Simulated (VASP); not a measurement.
B2AsN, 4 atoms in the cell. It takes space group P-4m2 (No. 115, tetragonal). Conventional cell: a = 2.993 Å, b = 2.993 Å, c = 4.371 Å, α = 90.00°, β = 90.00°, γ = 90.00°. Around B (site symmetry 2mm) lie 2 As at 1.81 Å and 2 N at 1.90 Å. Around N (site symmetry -4m2) lie 4 B at 1.90 Å. As (site symmetry -4m2) has 4 B at 1.81 Å as nearest neighbours. The cell comes from a database or a generator and needn't be the stable form of this composition. The cell isn't the ideal one: P replaced by N, lengths x 0.945, strained and moved within the space group.

| Item | Value |
| --- | --- |
| Program | VASP 6.6.1 |
| Task | single point |
| Functional | PBE |
| Potentials or basis | VASP PAW PBE potentials, release 64 (B, N, As) |
| Cutoff | 520 eV |
| k mesh | 6 × 6 × 4 |
| Occupations | gaussian, width 0.1 eV |
| Spin | no spin polarisation |
| Dipole correction | no |
| Further INCAR settings | ALGO = Normal; EDIFF = 1e-06; NBANDS = 16 |

Potentials or basis: VASP PAW PBE potentials, release 64 (B, N, As).

Command:

```console
$ cat potpaw_PBE.64/B/POTCAR potpaw_PBE.64/N/POTCAR potpaw_PBE.64/As/POTCAR > POTCAR
$ mpirun -np 1 vasp_std > vasp.out
```

Hardware: 1 thread of Intel(R) Xeon(R) Platinum 8488C (Sapphire Rapids), with other jobs on the host.

Question: How long does it take, and how much memory?

Answer: Run time: 17 s on 1 thread of Intel(R) Xeon(R) Platinum 8488C (Sapphire Rapids) (shared host), peak memory 0.16 GiB. Counts: scf iterations 14, k points 30.
